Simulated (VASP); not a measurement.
# Sn2Pb: pressure against volume, fitted and tested on a withheld row

System: Sn2Pb, 1 Pb and 2 Sn in the cell, space group P-3m1. It takes the structure of COD entry 8102994, BaSn2 (space group 164 there), with some of its atoms replaced by other elements, volume scaled by an estimate. From the study “Sn2Pb with vdW-DF-cx: from relaxation to properties”.

Method: vdW-DF-cx; plane waves and PAW (Pb_d, Sn_d); invented cell (VASP 6.6.1). Settings shared by all rows: PAW datasets (Pb_d, Sn_d), PAW release PBE 64, 6×6×5 k-mesh, ENCUT 400 eV, ISMEAR 1, SIGMA 0.2 eV. The k-sampling is coarse for a metal, so the Fermi level, pressures and the shape of the cell carry errors. Modes at Γ alone can't show that the crystal is stable at other wave vectors. All values are for a static lattice at zero temperature.

Each row is one run; the cell is scaled evenly and the fractional positions agree within 0.0002.

Computed values, one withheld:

```tsv
volume (Å³/atom)	pressure (GPa)
27.999	3.525
28.595	2.207
29.191	1.037
29.787	-0.006
30.382	-0.931
30.978	?
31.574	-2.486
```

**Question.** Fit the rows given and predict the pressure at volume = 30.978 Å³/atom.

**Law.** The bulk modulus is B = −dP/d ln V, and it changes with volume, so the pressure is fitted as a parabola in u = ln(V/29.787). In symbols, P = c0 + c1 u + c2 u², with pressure in GPa.

**Fit.** Least squares on 6 rows gives c0 = -0.0077274, c1 = -49.5012 and c2 = 120.592.

```tsv
volume (Å³/atom)	u	computed	fit	computed − fit
27.999	-0.061903	3.525	3.5187	0.0063
28.595	-0.04084	2.207	2.2150	-0.0080
29.191	-0.020212	1.037	1.0420	-0.0050
29.787	0	-0.006	-0.0077	0.0017
30.382	0.019778	-0.931	-0.9396	0.0086
31.574	0.058262	-2.486	-2.4824	-0.0036
```

At V = 29.787, where u = 0, the slope gives B = −dP/d ln V = 49.5 GPa. The fit crosses zero pressure at u = -1.6e-4, V = 29.78 Å³/atom.

Shape and fractional positions are held, so this modulus can lie above that of a cell free to relax.

**Prediction.** At volume = 30.978 Å³/atom, u = 0.039205, so the law predicts -1.7631 GPa. The computed value is -1.754 GPa, 0.0091 above the prediction (0.5 % of it). The row lies between fitted rows, so this is an interpolation. The miss is 1.5 times the rms residual of the fit, 0.0061.

Measured cost of this study's runs, whether or not they are used above (VASP, SCF, vdW-DF-cx, Sn2Pb, 3 atoms, k-mesh 6×6×5, cutoff 400 eV): 7 runs, 40 to 41 s each, on 1 MPI rank of Intel Xeon 6975P-C (Granite Rapids), shared host.

[Lines on the potential files, build, host, timing and source positions are cut from VASP's logs without a mark.]

[Logs are printed without paths, hosts, clocks, repeated set-up lines and the standing remarks that a program may print on its own settings, such as how far it seeks lower states.]

[Hosts, paths, dates, database ids (printed as entryN), source tags and the programs' standing remarks are cut or masked in the printed files.]

[A measured line is paired with the nearest computed mode of its activity, which favours agreement.]

[In band tables of VASP the shares of atoms and orbitals are scaled to a sum of 1 inside the atoms' spheres.]
